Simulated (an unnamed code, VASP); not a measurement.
# Cross-check of HfO2 between VASP and the unnamed code

Aim: how closely do two programs agree when they are given the same cell, functional and k mesh?

Method: plane waves, with VASP 6.6.1 beside it; single point at PBEsol, dielectric response at LDA and single point at LDA, in the unnamed code.

**1. The structure**

It takes space group Pca2_1 (No. 29, orthorhombic). Conventional cell: a = 5.219 Å, b = 5.005 Å, c = 5.033 Å, α = 90.00°, β = 90.00°, γ = 90.00°. Hf has 7 O at 2.02 to 2.23 Å nearest. O has 3 Hf at 2.02 to 2.13 Å nearest. O has 4 Hf at 2.11 to 2.23 Å nearest. Farther neighbours and most contacts between anions are not listed.

**2. The unnamed code: single point, PBEsol**

The unnamed code runs on its default PAW (the set named soft_2) files.

A single point gives forces, pressure and levels at one fixed geometry, so differences don't come from the geometry; what else differs is listed under the comparison.

input.yaml reads:

```yaml
crystal:
  lattice:
    - [5.21946336, 0.0, 0.0]
    - [0.0, 5.00476369, 0.0]
    - [0.0, 0.0, 5.03268505]
  atoms:
    - { symbol: Hf, position: [0.033006, 0.26747918, 0.24144035] }
    - { symbol: Hf, position: [0.466994, 0.26747918, 0.74144035] }
    - { symbol: Hf, position: [0.533006, 0.73252082, 0.24144035] }
    - { symbol: Hf, position: [0.966994, 0.73252082, 0.74144035] }
    - { symbol: O, position: [0.36787255, 0.0713546, 0.37926726] }
    - { symbol: O, position: [0.13212745, 0.0713546, 0.87926726] }
    - { symbol: O, position: [0.73394852, 0.46011695, 0.49229239] }
    - { symbol: O, position: [0.76605148, 0.46011695, 0.99229239] }
    - { symbol: O, position: [0.26605148, 0.53988305, 0.99229239] }
    - { symbol: O, position: [0.23394852, 0.53988305, 0.49229239] }
    - { symbol: O, position: [0.86787255, 0.9286454, 0.37926726] }
    - { symbol: O, position: [0.63212745, 0.9286454, 0.87926726] }
hamiltonian:
  xc: pbesol
  pseudopotentials: { kind: paw }
kpoints:
  mp_grid: { grid: [4, 4, 4] }
scf:
  occupations: { method: gaussian, width: 0.05 }
  n_extra_bands: 7
output:
  forces: true
  stress: true
  eigenvalues: true
```

Command:

```console
> dft run input.yaml --threads 4 --pin off --max-ram 9216MiB --backend cpu --events-out ev --progress --plain --runs-dir out
```

Numbers of over 12 decimals in the logs are rounded to 6 here.

What it wrote:

```text
scf.n_extra_bands = 7 over 76 filled bands (N_el = 152.0): the run solves 83 bands
Engine: dft, aarch64-unknown-linux-gnu
Pseudopotentials: kind: paw
Pseudopotential: Hf, paw, valence charge 26, recommended cutoff 420 eV (normal), Hf.paw
Pseudopotential: O, paw, valence charge 6, recommended cutoff 420 eV (normal), O.paw
Functional definition: PBEsol
  exchange = pbesol_x
  correlation = pbesol_c
Crystal: 12 atoms, lattice volume = 131.465 Å³
Basis set: ecut = 420 eV, 2577 PW (Γ), exchange–correlation on 72×72×72 points (8 copies of the dense FFT grid, shifted against one another)
Bands: 83, of which v1, the nominal top of the filled ones, is band 76 counted from 1 (75 counted from 0)
Symmetry: 4 space group operations
Space group: Pca21 (ITA 29), of the structure as read, at distance tolerance 5.1e-5 Å
k-points: 27 of 64 (time reversal used)
Non-local potential: Hf, projectors of the file, l = 0: 3, l = 1: 2, l = 2: 2, l = 3: 3
Non-local potential: O, projectors of the file, l = 0: 2, l = 1: 2, l = 2: 1
PAW form: soft (Blöchl's): semilocal exchange-correlation on the pseudo side does not see the compensation charge
PAW frozen core: Hf, regenerated for the run's functional, and the local potential with it (the file was generated under x = pbe(κ = 0.804, μ = 0.219515), c = pbe(β = 0.066725))
PAW frozen core: O, regenerated for the run's functional, and the local potential with it (the file was generated under x = pbe(κ = 0.804, μ = 0.219515), c = pbe(β = 0.066725))
PAW one-centre angular grid: Hf, 590 points (default); XC on 64 Gauss nodes
PAW one-centre angular grid: O, 110 points (default); XC on 64 Gauss nodes
Initial density: superposition of atomic densities (neutral atoms: chi_scale 0, normalization atom), corrected by the library's trained network
Initial wavefunctions: pseudopotential atomic-orbital guess
Functional: x = pbesol(κ = 0.804, μ = 0.123457), c = pbesol(β = 0.046)
SCF iter   1: F=—  HF=-66900.993468 eV  |F-HF|=—  |Δ(HF+E_count)|=         —  Δρ=1.85e-2  dr2=3.60e-1  ethr=1.77e-3  ⟨swp⟩=5.0  Hψ=7279  notcnv=0
preconditioner: auto → Resta (q_TF=auto, 2.795 Å⁻¹)  ε∞=6.3  [insulator: Δε(μ)=4.219 eV  Ē_g=16.824 eV  σ=0.050 eV  W_gap=1.00  n_scr=52 (ndim 8)  ℏωp=38.9 eV  f_vac=0.038  D(μ)=0.00/eV (n_scr^D=0)  ε∞_Penn≈6.3]
SCF iter   2: F=—  HF=-66900.900656 eV  |F-HF|=—  |Δ(HF+E_count)|=   9.28e-2  Δρ=2.84e-3  dr2=4.67e-3  ethr=2.37e-4  ⟨swp⟩=2.0  Hψ=4465  notcnv=0  defer=62
SCF iter   3: F=—  HF=-66900.901013 eV  |F-HF|=—  |Δ(HF+E_count)|=   3.57e-4  Δρ=1.56e-3  dr2=1.83e-3  ethr=3.07e-6  ⟨swp⟩=2.1  Hψ=3384  notcnv=0  defer=62
SCF iter   4: F=—  HF=-66900.901612 eV  |F-HF|=—  |Δ(HF+E_count)|=   5.99e-4  Δρ=7.52e-4  dr2=5.60e-4  ethr=1.21e-6  ⟨swp⟩=2.8  Hψ=4718  notcnv=0  defer=62
SCF iter   5: F=—  HF=-66900.901250 eV  |F-HF|=—  |Δ(HF+E_count)|=   3.62e-4  Δρ=1.95e-4  dr2=5.56e-5  ethr=3.69e-7  ⟨swp⟩=2.1  Hψ=3657  notcnv=0  defer=62
SCF iter   6: F=—  HF=-66900.901425 eV  |F-HF|=—  |Δ(HF+E_count)|=   1.75e-4  Δρ=5.04e-5  dr2=4.70e-6  ethr=3.66e-8  ⟨swp⟩=2.0  Hψ=4232  notcnv=0  defer=62
SCF iter   7: F=—  HF=-66900.901425 eV  |F-HF|=—  |Δ(HF+E_count)|=   1.41e-8  Δρ=3.94e-5  dr2=1.50e-6  ethr=3.10e-9  ⟨swp⟩=2.0  Hψ=3799  notcnv=0  defer=62
SCF iter   8: F=-66900.901425 eV  HF=-66900.901425 eV  |F-HF|=6.49e-9  |Δ(HF+E_count)|=   2.37e-7  Δρ=6.33e-6  dr2=5.15e-8  ethr=6.58e-11  ⟨swp⟩=8.2  Hψ=11229  notcnv=0
SCF 1 converged in 8 iterations: F = -66900.901425 eV  dr2 = 5.15e-8
  greatest PAW one-centre occupation: 0.999 electrons in one spin orbital (limit 2), on the Hf atom at site 1 (counted from 0), in its partial waves of l = 3
SCF converged after 8 iterations
Free energy (F): -66900.901425 eV
Harris-Foulkes:  -66900.901425 eV  (|F-HF|=6.49e-9)
Internal energy: -66900.901425 eV  (E = F + TS)
E sigma→0 (E₀):  -66900.901425 eV
Fermi energy:    17.283414 eV
--- Per-component energies (eV) ---
  E_band       = 158.734798
  E_kinetic    = 3090.123011
  E_local      = -23370.324513  (includes V_loc(G=0)·N_el)
  E_nonlocal   = -4561.700780
  E_hartree    = 10708.022654
  E_xc         = -1775.159258
  E_vxc        = -1814.218882  (∫ρ·V_xc dr)
  E_paw        = -28447.574732  (= ΣΔE_a)
  E_vpaw       = 5398.788271  (= ΣTr[D̂ρ^β])
  E_aug_tail   = 0.019759  (compensation charges beyond the density's cutoff)
  E_ewald      = -22549.594236
  E_core_change = 5.286670  (= ΣΔE_core)
  E_smearing   = -0.000000  (= −TS)
  E_closure    = 0.000000  (closes the sum)
  Σ components = -66900.901425   (vs F -66900.901425, Δ=0.00e0)
--- Forces (eV/Å), atoms counted from 1 ---
  atom   1  Hf    -0.00377079     0.04651305     0.08369682
  atom   2  Hf     0.00377079     0.04651305     0.08369682
  atom   3  Hf    -0.00377079    -0.04651305     0.08369682
  atom   4  Hf     0.00377079    -0.04651305     0.08369682
  atom   5  O      0.01021892     0.03426882     0.00888691
  atom   6  O     -0.01021892     0.03426882     0.00888691
  atom   7  O      0.01215240    -0.01631779    -0.09253890
  atom   8  O     -0.01215240    -0.01631779    -0.09253890
  atom   9  O     -0.01215240     0.01631779    -0.09253890
  atom  10  O      0.01215240     0.01631779    -0.09253890
  atom  11  O      0.01021892    -0.03426882     0.00888691
  atom  12  O     -0.01021892    -0.03426882     0.00888691
  max |Σ_I F_I| component: 1.79e-4 eV/Å
--- Stress (GPa, compression-positive) ---
        1.719704       0.000000       0.000000
        0.000000       1.793327       0.000000
        0.000000       0.000000       1.523623
  P = ⅓ Tr σ = 1.6789 GPa (16.789 kbar)
--- Band table (eV; the first three rows and the last of 27) ---
  k-point 0: bands = [... 72 lower, 14.3968, 14.9200, 15.0349, 15.0832, 19.9747, 20.2465, 20.3545, 20.7989, ... 3 higher]
  k-point 1: bands = [... 72 lower, 14.2868, 14.8421, 14.9303, 14.9417, 19.7964, 20.1818, 20.2474, 20.6703, ... 3 higher]
  k-point 2: bands = [... 72 lower, 14.7486, 14.7486, 14.8247, 14.8247, 19.6940, 19.6940, 20.3622, 20.3622, ... 3 higher]
  k-point 26: bands = [... 72 lower, 14.2472, 14.2472, 14.2472, 14.2472, 19.7163, 19.7163, 19.7163, 19.7163, ... 3 higher]
```

Elapsed: 15 s, on 4 threads of Arm Neoverse N1, shared host; peak memory 0.63 GiB.

Reading the cycles: dr2 is the Hartree energy of the density residual (eV), the measure of convergence; HF is the Harris–Foulkes estimate of the energy, which meets the free energy F at convergence.

The run ends at a pressure of 1.68 GPa, with forces up to 0.096 eV/Å.

**3. VASP: single point, PBEsol**

The same cell, functional, mesh and smearing now go to VASP, with its own data sets and cutoff.

Lines of VASP's logs that name or quote its potential files are left out.

INCAR reads:

```
SYSTEM = HfO2
PREC = Accurate
ENCUT = 520
EDIFF = 1E-05
NELM = 100
ISMEAR = 0
SIGMA = 0.05
LREAL = .FALSE.
ALGO = Normal
GGA = PS
NBANDS = 56
LASPH = .TRUE.
LORBIT = 11
LWAVE = .FALSE.
LCHARG = .FALSE.
KPAR = 8
NCORE = 2
```

POSCAR reads:

```
HfO2
1.0
    5.2194633600      0.0000000000      0.0000000000
    0.0000000000      5.0047636900      0.0000000000
    0.0000000000      0.0000000000      5.0326850500
Hf O
4 8
Direct
    0.0330060000      0.2674791800      0.2414403500
    0.4669940000      0.2674791800      0.7414403500
    0.5330060000      0.7325208200      0.2414403500
    0.9669940000      0.7325208200      0.7414403500
    0.3678725500      0.0713546000      0.3792672600
    0.1321274500      0.0713546000      0.8792672600
    0.7339485200      0.4601169500      0.4922923900
    0.7660514800      0.4601169500      0.9922923900
    0.2660514800      0.5398830500      0.9922923900
    0.2339485200      0.5398830500      0.4922923900
    0.8678725500      0.9286454000      0.3792672600
    0.6321274500      0.9286454000      0.8792672600
```

KPOINTS reads:

```
Automatic mesh
0
Gamma
4 4 4
0 0 0
```

The projector-augmented-wave data sets are Hf_pv and O (PBE family, release 64).

Command:

```console
> mpirun -np 16 vasp_std
```

What it wrote:

```text
[banner, memory and clock lines left out]
running   16 mpi-ranks, on    1 nodes
 distrk:  each k-point on    2 cores,    8 groups
 distr:  one band on    2 cores,    1 groups

 POSCAR found type information on POSCAR HfO
 POSCAR found :  2 types and      12 ions
|                                                                             |
|               ----> ADVICE to this user running VASP <----                  |
|                                                                             |
|     You enforced a specific xc type in the INCAR file but a different       |
|     [... a line on the potential file left out ...]
|     I HOPE YOU KNOW WHAT YOU ARE DOING!                                     |
|                                                                             |

 LDA part: xc-table for (Slater+PW92), standard interpolation
 POSCAR, INCAR and KPOINTS ok, starting setup
 FFT: planning ... GRIDC
 FFT: planning ... GRID_SOFT
 FFT: planning ... GRID
 WAVECAR not read
 entering main loop
       N       E                     dE             d eps       ncg     rms          rms(c)
DAV:   1     0.553356814251E+03    0.55336E+03   -0.50517E+04  3024   0.158E+03
DAV:   2    -0.112851689075E+03   -0.66621E+03   -0.64665E+03  3808   0.407E+02
DAV:   3    -0.146416408853E+03   -0.33565E+02   -0.33418E+02  3536   0.828E+01
DAV:   4    -0.146851826239E+03   -0.43542E+00   -0.43459E+00  3808   0.103E+01
DAV:   5    -0.146857992052E+03   -0.61658E-02   -0.61643E-02  3584   0.112E+00    0.111E+02
DAV:   6    -0.127586651692E+03    0.19271E+02   -0.97571E+01  3432   0.393E+01    0.913E+01
DAV:   7    -0.127194245530E+03    0.39241E+00   -0.53345E+00  3712   0.112E+01    0.499E+01
DAV:   8    -0.127156591768E+03    0.37654E-01   -0.39534E-01  3504   0.343E+00    0.935E+00
DAV:   9    -0.127121447404E+03    0.35144E-01   -0.15101E-01  3456   0.194E+00    0.446E+00
DAV:  10    -0.127119223201E+03    0.22242E-02   -0.12907E-02  3680   0.547E-01    0.376E-01
DAV:  11    -0.127119342123E+03   -0.11892E-03   -0.11483E-03  3672   0.176E-01    0.448E-02
DAV:  12    -0.127119359929E+03   -0.17806E-04   -0.13041E-04  3592   0.571E-02    0.109E-01
DAV:  13    -0.127119358999E+03    0.92997E-06   -0.38079E-05  3112   0.275E-02
   1 F= -.12711936E+03 E0= -.12711936E+03  d E =-.615041E-19
```

Parts of OUTCAR (step 3):

```text
ion  position               nearest neighbor table
   1  0.033  0.267  0.241-  11 2.02   8 2.11   5 2.12  10 2.13   6 2.13   9 2.22   7 2.23   2 3.39
                             2 3.39   4 3.44   4 3.44   3 3.50   3 3.50   4 3.69   4 3.69   3 3.74
   2  0.467  0.267  0.741-  12 2.02   7 2.11   6 2.12   9 2.13   5 2.13  10 2.22   8 2.23   1 3.39
                             1 3.39   3 3.44   3 3.44   4 3.50   4 3.50   3 3.69   3 3.69   4 3.74
   3  0.533  0.733  0.241-   5 2.02   9 2.11  11 2.12   7 2.13  12 2.13   8 2.22  10 2.23   4 3.39
                             4 3.39   2 3.44   2 3.44   1 3.50   1 3.50   2 3.69   2 3.69   1 3.74
   4  0.967  0.733  0.741-   6 2.02  10 2.11  12 2.12   8 2.13  11 2.13   7 2.22   9 2.23   3 3.39
                             3 3.39   1 3.44   1 3.44   2 3.50   2 3.50   1 3.69   1 3.69   2 3.74
   5  0.368  0.071  0.379-   3 2.02   1 2.12   2 2.13
   6  0.132  0.071  0.879-   4 2.02   2 2.12   1 2.13
   7  0.734  0.460  0.492-   2 2.11   3 2.13   4 2.22   1 2.23
   8  0.766  0.460  0.992-   1 2.11   4 2.13   3 2.22   2 2.23
   9  0.266  0.540  0.992-   3 2.11   2 2.13   1 2.22   4 2.23
  10  0.234  0.540  0.492-   4 2.11   1 2.13   2 2.22   3 2.23
  11  0.868  0.929  0.379-   1 2.02   3 2.12   4 2.13
  12  0.632  0.929  0.879-   2 2.02   4 2.12   3 2.13

  LATTYP: Found a simple orthorhombic cell.
 ALAT       =     5.0047636900
 B/A-ratio  =     1.0055789567
 C/A-ratio  =     1.0428990624

 Subroutine GETGRP returns: Found  4 space group operations
 (whereof  1 operations were pure point group operations)

The static configuration has the point symmetry C_1 .
 The point group associated with its full space group is C_2v.

 Found     27 irreducible k-points:

   k-points           NKPTS =     27   k-points in BZ     NKDIM =     27   number of bands    NBANDS=     56

   dimension x,y,z NGX =    40 NGY =   40 NGZ =   40
   dimension x,y,z NGXF=    80 NGYF=   80 NGZF=   80

   ENCUT  =  520.0 eV  38.22 Ry    6.18 a.u.   9.70  9.31  9.36*2*pi/ulx,y,z

   NELECT =      88.0000    total number of electrons

 k-points in reciprocal lattice and weights: Automatic mesh
   0.00000000  0.00000000  0.00000000       0.016
   0.25000000  0.00000000  0.00000000       0.031
   0.50000000  0.00000000  0.00000000       0.016
   0.00000000  0.25000000  0.00000000       0.031
   0.25000000  0.25000000  0.00000000       0.062
   0.50000000  0.25000000  0.00000000       0.031
   0.00000000  0.50000000  0.00000000       0.016
   0.25000000  0.50000000  0.00000000       0.031
   0.50000000  0.50000000  0.00000000       0.016
[...]
0.25000000  0.50000000  0.50000000       0.031
   0.50000000  0.50000000  0.50000000       0.016

 average (electrostatic) potential at core
       1 -37.0358       2 -37.0358       3 -37.0358       4 -37.0358       5 -69.7366
       6 -69.7366       7 -70.1732       8 -70.1732       9 -70.1732      10 -70.1732
      11 -69.7366      12 -69.7366

 E-fermi :   3.7733

 k-point     1 :       0.0000    0.0000    0.0000
  band No.  band energies     occupation
    ...
     40       2.4893      2.00000
     41       2.7589      2.00000
     42       3.2627      2.00000
     43       3.3806      2.00000
     44       3.4712      2.00000
     45       8.3240      0.00000
     46       8.5903      0.00000
     47       8.7004      0.00000
     48       9.1452      0.00000
     49       9.2501      0.00000
    ...

 k-point     2 :       0.2500    0.0000    0.0000
  band No.  band energies     occupation
    ...
     40       2.6776      2.00000
     41       2.8466      2.00000
     42       2.8916      2.00000
     43       3.1732      2.00000
     44       3.1819      2.00000
     45       8.4293      0.00000
     46       8.6034      0.00000
     47       8.8466      0.00000
     48       9.0837      0.00000
     49       9.2009      0.00000
    ...

 k-point     3 :       0.5000    0.0000    0.0000
  band No.  band energies     occupation
    ...
     40       2.6992      2.00000
     41       2.7694      2.00000
     42       2.7694      2.00000
     43       3.0622      2.00000
     44       3.0622      2.00000
     45       8.5934      0.00000
     46       8.5934      0.00000
     47       9.0295      0.00000
     48       9.0295      0.00000
     49       9.1640      0.00000
    ...

  Total       -1.2954332     -1.1295376     -1.3312291      0.0000000      0.0000000      0.0000000
  in kB      -15.7876115    -13.7658202    -16.2238609      0.0000000      0.0000000      0.0000000
  external PRESSURE =     -15.2590975 kB  Pullay stress =       0.0000000 kB

  energy-cutoff  :      520.00
  volume of cell :      131.46
      direct lattice vectors                 reciprocal lattice vectors
     5.219463360  0.000000000  0.000000000     0.191590578  0.000000000  0.000000000
     0.000000000  5.004763690  0.000000000     0.000000000  0.199809634  0.000000000
     0.000000000  0.000000000  5.032685050     0.000000000  0.000000000  0.198701089

 POSITION                                       TOTAL-FORCE (eV/Angst)
 -----------------------------------------------------------------------------------
      0.17227      1.33867      1.21509         0.042657      0.052660      0.039458
      2.43746      1.33867      3.73144        -0.042657      0.052660      0.039458
      2.78201      3.66609      1.21509         0.042657     -0.052660      0.039458
      5.04719      3.66609      3.73144        -0.042657     -0.052660      0.039458
      1.92010      0.35711      1.90873        -0.015777      0.030337      0.027057
      0.68963      0.35711      4.42508         0.015777      0.030337      0.027057
      3.83082      2.30278      2.47755         0.003918      0.019864     -0.066515
      3.99838      2.30278      4.99390        -0.003918      0.019864     -0.066515
      1.38865      2.70199      4.99390        -0.003918     -0.019864     -0.066515
      1.22109      2.70199      2.47755         0.003918     -0.019864     -0.066515
      4.52983      4.64765      1.90873        -0.015777     -0.030337      0.027057
      3.29937      4.64765      4.42508         0.015777     -0.030337      0.027057
 -----------------------------------------------------------------------------------
    total drift:                                0.000000      0.000000     -0.000562

  FREE ENERGIE OF THE ION-ELECTRON SYSTEM (eV)
  ---------------------------------------------------
  free  energy   TOTEN  =      -127.1193589987 eV

  energy  without entropy=     -127.1193589987  energy(sigma->0) =     -127.11935900

 total charge
# of ion       s       p       d       tot
------------------------------------------
    1        0.319   6.646   1.498   8.463
    2        0.319   6.646   1.498   8.463
    3        0.319   6.646   1.498   8.463
    4        0.319   6.646   1.498   8.463
    5        1.557   3.530   0.000   5.087
    6        1.557   3.530   0.000   5.087
    7        1.555   3.545   0.000   5.099
    8        1.555   3.545   0.000   5.099
    9        1.555   3.545   0.000   5.099
   10        1.555   3.545   0.000   5.099
   11        1.557   3.530   0.000   5.087
   12        1.557   3.530   0.000   5.087
--------------------------------------------------
tot         13.723  54.885   5.992  74.599

[... 3 further parts left out ...]
```

Harder data sets than Hf_pv exist (the GW ones), and pressures, volumes and forces can shift noticeably with them. The PAW data sets were made with PBE, which is usual practice but a small mismatch for other functionals.

**4. Side by side**

Known differences besides the PAW data sets themselves: the data sets hold 152 valence electrons in the unnamed code (default PAW (the set named soft_2) files) and 88 in VASP; the cutoff is 420 eV in the unnamed code and 520 eV in VASP; the unnamed code makes its cores anew for this functional, VASP keeps those of its PBE data sets. Total energies have different zeros and are not compared.

The two programs side by side:

| quantity | unnamed code | VASP | difference |
| --- | --- | --- | --- |
| pressure (GPa) | 1.68 | -1.53 | +3.20 |
| gap on the k mesh (eV) | 4.401 | 4.360 | +0.041 |

Forces on 10 of the 12 atoms, picked by the larger force of the two programs (eV/Å; atoms numbered as in POSCAR):

| atom | unnamed code x, y, z | VASP x, y, z |
| --- | --- | --- |
| Hf1 | -0.004, 0.047, 0.084 | 0.043, 0.053, 0.039 |
| Hf2 | 0.004, 0.047, 0.084 | -0.043, 0.053, 0.039 |
| Hf3 | -0.004, -0.047, 0.084 | 0.043, -0.053, 0.039 |
| Hf4 | 0.004, -0.047, 0.084 | -0.043, -0.053, 0.039 |
| O5 | 0.010, 0.034, 0.009 | -0.016, 0.030, 0.027 |
| O6 | -0.010, 0.034, 0.009 | 0.016, 0.030, 0.027 |
| O7 | 0.012, -0.016, -0.093 | 0.004, 0.020, -0.067 |
| O8 | -0.012, -0.016, -0.093 | -0.004, 0.020, -0.067 |
| O9 | -0.012, 0.016, -0.093 | -0.004, -0.020, -0.067 |
| O10 | 0.012, 0.016, -0.093 | 0.004, -0.020, -0.067 |

The forces differ by 28 meV/Å r.m.s., which is 74.9 % of the r.m.s. force of 0.04 eV/Å (both taken over all components). The unnamed code's pressure holds a Pulay correction of 0.88 GPa; VASP's holds none.

**5. Further runs**

The difference is large enough to ask for its cause, so further runs change the set-up of one program at a time, as the table lists.

| run | r.m.s. force difference (meV/Å) |
| --- | --- |
| as above | 28 |
| cores kept as stored, as VASP does, whose cores stay as stored | 28 |
| unnamed code's larger PAW set (cutoff 900 eV) | 30 |
| norm-conserving potentials (cutoff 1143 eV) | 25 |

Wall times of the further runs, in the table's order: the unnamed code 14 s, the unnamed code 49 s and the unnamed code 34 s, on 4 threads of Arm Neoverse N1, shared host.

(Part 1 of 2 ends here.)

[Lines on the potential files, build, host, timing and source positions are cut from VASP's logs without a mark.]

[Logs are printed without paths, hosts, clocks, repeated set-up lines and the standing remarks that a program may print on its own settings, such as how far it seeks lower states.]

[Hosts, paths, dates, database ids (printed as entryN), source tags and the programs' standing remarks are cut or masked in the printed files.]
